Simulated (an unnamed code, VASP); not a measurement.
# CoSi2 in two plane-wave programs, part 2 of 2

Wanted: the spread between two codes on one cell, functional and k mesh. The cell is taken from a series of runs on this material, whose earlier steps may have relaxed, scaled, displaced or heated it; both programs get it as it stands.

VASP 6.6.1 and the unnamed code.

So far: The starting structure; the unnamed code: zone-centre phonons, PBEsol.

## (3) VASP: zone-centre phonons, PBEsol

Level of this step: PBEsol, no spin polarisation; plane waves and PAW (Si, Co) (VASP).

The same cell, functional, mesh and smearing now go to VASP, with its own data sets.

Lines of VASP's logs that name or quote its potential files are left out.

File INCAR:

```
SYSTEM = CoSi2
PREC = Accurate
ENCUT = 600
EDIFF = 1E-08
NELM = 120
ISMEAR = 1
SIGMA = 0.2
LREAL = .FALSE.
ALGO = Normal
GGA = PS
NBANDS = 14
LASPH = .TRUE.
LORBIT = 11
LWAVE = .FALSE.
LCHARG = .FALSE.
ISIF = 2
IBRION = 8
GGA_COMPAT = .FALSE.
KPAR = 2
```

File POSCAR:

```
CoSi2
1.0
   -0.0616098857      2.6477906388      2.6477906388
    2.6477906388     -0.0616098857      2.6477906388
    2.6477906388      2.6477906388     -0.0616098857
Si Co
2 1
Direct
    0.2534480827      0.2534480827      0.2534480827
    0.7465519173      0.7465519173      0.7465519173
    0.0000000000      0.0000000000      0.0000000000
```

File KPOINTS:

```
Automatic mesh
0
Gamma
16 16 16
0 0 0
```

Potentials, in the order of the species: Si and Co (PBE family, release 64).

Run with:

```bash
$ mpirun -np 2 vasp_std
```

Numbers of over 12 decimals in the logs are rounded to 6 here.

Output:

```text
[banner, memory and clock lines left out]
running    2 mpi-ranks, on    1 nodes
 distrk:  each k-point on    1 cores,    2 groups
 distr:  one band on    1 cores,    1 groups

 POSCAR found type information on POSCAR SiCo
 POSCAR found :  2 types and       3 ions
|                                                                             |
|               ----> ADVICE to this user running VASP <----                  |
|                                                                             |
|     You enforced a specific xc type in the INCAR file but a different       |
|     [... a line on the potential file left out ...]
|     I HOPE YOU KNOW WHAT YOU ARE DOING!                                     |
|                                                                             |

 LDA part: xc-table for (Slater+PW92), standard interpolation
 POSCAR, INCAR and KPOINTS ok, starting setup
 FFT: planning ... GRIDC
 FFT: planning ... GRID_SOFT
 FFT: planning ... GRID
 WAVECAR not read
 entering main loop
       N       E                     dE             d eps       ncg     rms          rms(c)
DAV:   1     0.697762440161E+02    0.69776E+02   -0.76335E+03 11676   0.130E+03
DAV:   2    -0.184279264038E+02   -0.88204E+02   -0.80415E+02 12180   0.240E+02
DAV:   3    -0.225054592426E+02   -0.40775E+01   -0.39617E+01 15242   0.579E+01
DAV:   4    -0.225876844125E+02   -0.82225E-01   -0.82060E-01 13838   0.766E+00
DAV:   5    -0.225901951436E+02   -0.25107E-02   -0.25104E-02 15596   0.143E+00    0.151E+01
DAV:   6    -0.265468420926E+02   -0.39566E+01   -0.33851E+01 13406   0.125E+02    0.186E+01
DAV:   7    -0.209768588679E+02    0.55700E+01   -0.14668E+01 14902   0.975E+01    0.339E+00
DAV:   8    -0.209914588738E+02   -0.14600E-01   -0.10752E+00 14576   0.793E+00    0.199E+00
DAV:   9    -0.209504836434E+02    0.40975E-01   -0.11211E-01 14494   0.661E+00    0.484E-01
DAV:  10    -0.209499391426E+02    0.54450E-03   -0.83718E-03 17316   0.149E+00    0.146E-01
DAV:  11    -0.209496700653E+02    0.26908E-03   -0.96753E-04 16226   0.612E-01    0.442E-02
DAV:  12    -0.209496857698E+02   -0.15705E-04   -0.66017E-05 14580   0.690E-02    0.210E-02
DAV:  13    -0.209496825114E+02    0.32584E-05   -0.58405E-06 17906   0.352E-02    0.671E-03
DAV:  14    -0.209496824681E+02    0.43304E-07   -0.13501E-06 18394   0.161E-02    0.301E-03
DAV:  15    -0.209496825330E+02   -0.64883E-07   -0.13217E-07 18110   0.648E-03    0.917E-04
DAV:  16    -0.209496825719E+02   -0.38894E-07   -0.13582E-08  8744   0.177E-03    0.258E-04
DAV:  17    -0.209496825758E+02   -0.38503E-08   -0.62168E-09  7722   0.609E-04
   1 F= -.20949683E+02 E0= -.20949695E+02  d E =0.385468E-04
 Linear response reoptimize wavefunctions to high precision
DAV:   1    -0.209496825764E+02   -0.68644E-09   -0.54930E-10  9084   0.294E-04
DAV:   2    -0.209496825765E+02   -0.88676E-11   -0.10834E-10  7428   0.958E-05
 Linear response DOF=           2
 Linear response progress:
  Degree of freedom:   1/  2
       N       E                     dE             d eps       ncg     rms          rms(c)
RMM:   1    -0.204745688624E-01   -0.20475E-01    0.27459E-02 76908   0.129E+00
RMM:   2    -0.178273277985E-01    0.26472E-02   -0.99465E-04 43352   0.566E-01    0.986E-02
RMM:   3    -0.180280256483E-01   -0.20070E-03   -0.51797E-04 50957   0.175E-01    0.534E-02
RMM:   4    -0.182287824295E-01   -0.20076E-03   -0.12159E-04 41194   0.126E-01    0.449E-02
RMM:   5    -0.182308796664E-01   -0.20972E-05   -0.39462E-05 40723   0.877E-02    0.763E-03
RMM:   6    -0.182170858490E-01    0.13794E-04   -0.61765E-06 52865   0.176E-02    0.452E-03
RMM:   7    -0.181968293767E-01    0.20256E-04   -0.13347E-06 50937   0.848E-03    0.141E-03
RMM:   8    -0.182070631950E-01   -0.10234E-04   -0.12353E-07 49102   0.386E-03    0.307E-04
RMM:   9    -0.182072747171E-01   -0.21152E-06   -0.39890E-08 57565   0.122E-03    0.134E-04
RMM:  10    -0.182066946151E-01    0.58010E-06   -0.74045E-09 53169   0.407E-04    0.503E-05
RMM:  11    -0.182068425410E-01   -0.14793E-06   -0.16280E-09 55098   0.160E-04    0.148E-05
RMM:  12    -0.182068393140E-01    0.32269E-08   -0.25285E-09 57555   0.566E-05    0.825E-06
 first order change of Fermi-energy   0.10395E+00
 force on displaced ion       1 direction 1 :  -8.203  -0.265  -0.265
 Linear response progress:
  Degree of freedom:   2/  2
       N       E                     dE             d eps       ncg     rms          rms(c)
RMM:   1    -0.175634902835E+00   -0.17563E+00   -0.13341E-01 50590   0.266E+00
RMM:   2    -0.172137711613E+00    0.34972E-02   -0.29818E-03 43788   0.723E-01    0.190E-01
RMM:   3    -0.172068259171E+00    0.69452E-04   -0.55130E-04 48129   0.175E-01    0.111E-01
RMM:   4    -0.172655351985E+00   -0.58709E-03   -0.35285E-04 51160   0.132E-01    0.960E-03
RMM:   5    -0.172631739480E+00    0.23613E-04   -0.15968E-05 51695   0.365E-02    0.712E-03
RMM:   6    -0.172627966532E+00    0.37729E-05   -0.17457E-06 45696   0.144E-02    0.414E-03
RMM:   7    -0.172603398200E+00    0.24568E-04   -0.71756E-07 52670   0.646E-03    0.109E-03
RMM:   8    -0.172596124065E+00    0.72741E-05   -0.49260E-08 53106   0.212E-03    0.445E-04
RMM:   9    -0.172590832354E+00    0.52917E-05   -0.75937E-09 47536   0.620E-04    0.109E-04
RMM:  10    -0.172591017041E+00   -0.18469E-06   -0.58018E-09 54098   0.276E-04    0.299E-05
RMM:  11    -0.172590814686E+00    0.20235E-06   -0.52305E-09 53280   0.114E-04    0.877E-06
RMM:  12    -0.172590867294E+00   -0.52608E-07   -0.53211E-09 59008   0.598E-05    0.397E-06
RMM:  13    -0.172590844370E+00    0.22925E-07   -0.55491E-09 51590   0.417E-05    0.148E-06
RMM:  14    -0.172590843507E+00    0.86226E-09   -0.59023E-09 55984   0.359E-05    0.282E-07
 first order change of Fermi-energy   0.56291E-03
 force on displaced ion       3 direction 1 : -11.390  -0.496  -0.496
 Linear response finished
```

Parts of OUTCAR (step 3):

```text
ion  position               nearest neighbor table
   1  0.253  0.253  0.253-   3 2.30   3 2.33   3 2.33   3 2.33   2 2.64   2 2.64   2 2.64   2 2.71
                             2 2.71   2 2.71
   2  0.747  0.747  0.747-   3 2.30   3 2.33   3 2.33   3 2.33   1 2.64   1 2.64   1 2.64   1 2.71
                             1 2.71   1 2.71
   3  0.000  0.000  0.000-   1 2.30   2 2.30   2 2.33   2 2.33   2 2.33   1 2.33   1 2.33   1 2.33

  LATTYP: Found a trigonal (rhomboedric) cell.
 ALAT       =     3.7450482389
 COS(alpha) =     0.4766025663

 Subroutine GETGRP returns: Found 12 space group operations
 (whereof 12 operations were pure point group operations)

The static configuration has the point symmetry D_3d.

 Found    417 irreducible k-points:

   k-points           NKPTS =    417   k-points in BZ     NKDIM =    417   number of bands    NBANDS=     14

   dimension x,y,z NGX =    30 NGY =   30 NGZ =   30
   dimension x,y,z NGXF=    60 NGYF=   60 NGZF=   60

   ENCUT  =  600.0 eV  44.10 Ry    6.64 a.u.   7.48  7.48  7.48*2*pi/ulx,y,z

   NELECT =      17.0000    total number of electrons

 k-points in reciprocal lattice and weights: Automatic mesh
   0.00000000  0.00000000  0.00000000       0.000
   0.06250000  0.00000000 -0.00000000       0.001
   0.12500000  0.00000000 -0.00000000       0.001
   0.18750000  0.00000000  0.00000000       0.001
   0.25000000  0.00000000 -0.00000000       0.001
   0.31250000  0.00000000 -0.00000000       0.001
   0.37500000  0.00000000  0.00000000       0.001
   0.43750000  0.00000000  0.00000000       0.001
   0.50000000  0.00000000 -0.00000000       0.001
[...]
-0.43750000  0.50000000  0.43750000       0.001
   0.50000000  0.50000000  0.50000000       0.000

 average (electrostatic) potential at core
       1 -79.2093       2 -79.2093       3 -78.0726

  Total       -1.0700653     -1.0700653     -1.0700653      0.5374459      0.5374459      0.5374459
  in kB      -44.6213885    -44.6213885    -44.6213885     22.4113274     22.4113274     22.4113274
  external PRESSURE =     -44.6213885 kB  Pullay stress =       0.0000000 kB

  energy-cutoff  :      600.00
  volume of cell :       38.42
      direct lattice vectors                 reciprocal lattice vectors
    -0.061609886  2.647790639  2.647790639    -0.182370387  0.186714948  0.186714948
     2.647790639 -0.061609886  2.647790639     0.186714948 -0.182370387  0.186714948
     2.647790639  2.647790639 -0.061609886     0.186714948  0.186714948 -0.182370387

 POSITION                                       TOTAL-FORCE (eV/Angst)
 -----------------------------------------------------------------------------------
      1.32654      1.32654      1.32654         0.000316      0.000316      0.000316
      3.90743      3.90743      3.90743        -0.000316     -0.000316     -0.000316
      0.00000      0.00000      0.00000         0.000000      0.000000      0.000000
 -----------------------------------------------------------------------------------
    total drift:                                0.000000     -0.000000     -0.000000

 Eigenvectors and eigenvalues of the dynamical matrix
 ----------------------------------------------------

   1 f  =   10.258527 THz    64.456225 2PiTHz  342.187622 cm-1    42.425839 meV
             X         Y         Z           dx          dy          dz
      1.326540  1.326540  1.326540     0.292136    0.292136    0.292136
      3.907431  3.907431  3.907431     0.292136    0.292136    0.292136
      0.000000  0.000000  0.000000    -0.403295   -0.403295   -0.403295

   2 f  =    9.905242 THz    62.236471 2PiTHz  330.403309 cm-1    40.964771 meV
             X         Y         Z           dx          dy          dz
      1.326540  1.326540  1.326540     0.408248    0.408248    0.408248
      3.907431  3.907431  3.907431    -0.408248   -0.408248   -0.408248
      0.000000  0.000000  0.000000    -0.000000    0.000000    0.000000

   3 f  =    9.619809 THz    60.443043 2PiTHz  320.882292 cm-1    39.784316 meV
             X         Y         Z           dx          dy          dz
      1.326540  1.326540  1.326540    -0.357698    0.357698    0.000000
      3.907431  3.907431  3.907431    -0.357698    0.357698   -0.000000
      0.000000  0.000000  0.000000     0.494068   -0.494068    0.000000

   4 f  =    9.619809 THz    60.443043 2PiTHz  320.882292 cm-1    39.784316 meV
             X         Y         Z           dx          dy          dz
      1.326540  1.326540  1.326540     0.206517    0.206517   -0.413035
      3.907431  3.907431  3.907431     0.206517    0.206517   -0.413035
      0.000000  0.000000  0.000000    -0.285251   -0.285251    0.570501

   5 f  =    9.527952 THz    59.865888 2PiTHz  317.818271 cm-1    39.404426 meV
             X         Y         Z           dx          dy          dz
      1.326540  1.326540  1.326540     0.500000   -0.500000   -0.000000
      3.907431  3.907431  3.907431    -0.500000    0.500000    0.000000
      0.000000  0.000000  0.000000    -0.000000    0.000000    0.000000

   6 f  =    9.527952 THz    59.865888 2PiTHz  317.818271 cm-1    39.404426 meV
             X         Y         Z           dx          dy          dz
      1.326540  1.326540  1.326540    -0.288675   -0.288675    0.577350
      3.907431  3.907431  3.907431     0.288675    0.288675   -0.577350
      0.000000  0.000000  0.000000     0.000000   -0.000000    0.000000

   7 f/i=    0.000588 THz     0.003697 2PiTHz    0.019625 cm-1     0.002433 meV
             X         Y         Z           dx          dy          dz
      1.326540  1.326540  1.326540     0.285173    0.285173    0.285173
      3.907431  3.907431  3.907431     0.285173    0.285173    0.285173
      0.000000  0.000000  0.000000     0.413142    0.413142    0.413142

   8 f/i=    0.002016 THz     0.012670 2PiTHz    0.067262 cm-1     0.008339 meV
             X         Y         Z           dx          dy          dz
      1.326540  1.326540  1.326540    -0.122127   -0.271901    0.394028
      3.907431  3.907431  3.907431    -0.122127   -0.271901    0.394028
      0.000000  0.000000  0.000000    -0.176837   -0.393705    0.570542

   9 f/i=    0.002016 THz     0.012670 2PiTHz    0.067262 cm-1     0.008339 meV
             X         Y         Z           dx          dy          dz
      1.326540  1.326540  1.326540    -0.384475    0.298002    0.086472
      3.907431  3.907431  3.907431    -0.384475    0.298002    0.086472
      0.000000  0.000000  0.000000    -0.556708    0.431499    0.125209

 ELASTIC MODULI CONTR FROM IONIC RELAXATION (kBar)
 Direction    XX          YY          ZZ          XY          YZ          ZX
 --------------------------------------------------------------------------------
 XX         -13.3894      6.4265      6.4265    -40.6734     62.2505    -39.5526
 YY           6.4265    -13.3894      6.4265    -39.5526    -40.6734     62.2505
 ZZ           6.4265      6.4265    -13.3894     62.2505    -39.5526    -40.6734
 XY         -40.6734    -39.5526     62.2505   -553.3994    -24.5704    -24.5704
 YZ          62.2505    -40.6734    -39.5526    -24.5704   -553.3994    -24.5704
 ZX         -39.5526     62.2505    -40.6734    -24.5704    -24.5704   -553.3994
 --------------------------------------------------------------------------------
```

This run has no spin polarisation, so a moment on Co, if there is one, isn't seen. Its electron count is odd, so without a moment it is a metal by construction.

## (4) Comparison

Known differences besides the potentials themselves: the data sets hold 25 valence electrons in the unnamed code (on its PAW soft_1 files) and 17 in VASP; the cutoff is 420 eV in the unnamed code and 600 eV in VASP; the unnamed code makes its cores anew for this functional, VASP keeps those of its PBE data sets. Total energies have different zeros and are not compared.

The two programs side by side:

```tsv
quantity	unnamed code	VASP	difference
optical mode 1 to 2 (cm⁻¹)	317.2	317.8	-0.18 %
optical mode 3 to 4 (cm⁻¹)	318.7	320.9	-0.68 %
optical mode 5 (cm⁻¹)	330.1	330.4	-0.11 %
optical mode 6 (cm⁻¹)	340.2	342.2	-0.57 %
```

Modes are paired by rising frequency, not by their patterns, so a pair may set unlike modes beside each other; they are those without the splitting of longitudinal modes.

## (5) Outcome

```
r.m.s. difference of the optical zone-centre modes, each program's sorted by frequency (zone-centre phonons, PBEsol) : 1.5 cm⁻¹
difference in optical mode 3 to 4 (zone-centre phonons, PBEsol)                                                      : -0.7 %
```

What this shows: The r.m.s. difference of the optical zone-centre modes, each program's sorted by frequency is 1.5 cm⁻¹ (zone-centre phonons, PBEsol). The data sets hold unlike numbers of valence electrons (25 in the unnamed code and 17 in VASP), so part of the differences may come from the potentials. Among the rows given in per cent, the largest difference of the zone-centre phonons, PBEsol pair is in optical mode 3 to 4, -0.7 %. Such differences can come from data sets, numerical settings and the points named under the comparisons, not from the functional's error against experiment.

[Lines on the potential files, build, host, timing and source positions are cut from VASP's logs without a mark.]

[Logs are printed without paths, hosts, clocks, repeated set-up lines and the standing remarks that a program may print on its own settings, such as how far it seeks lower states.]

[Hosts, paths, dates, database ids (printed as entryN), source tags and the programs' standing remarks are cut or masked in the printed files.]

[VASP runs that did not converge can be left out without a line of their own.]
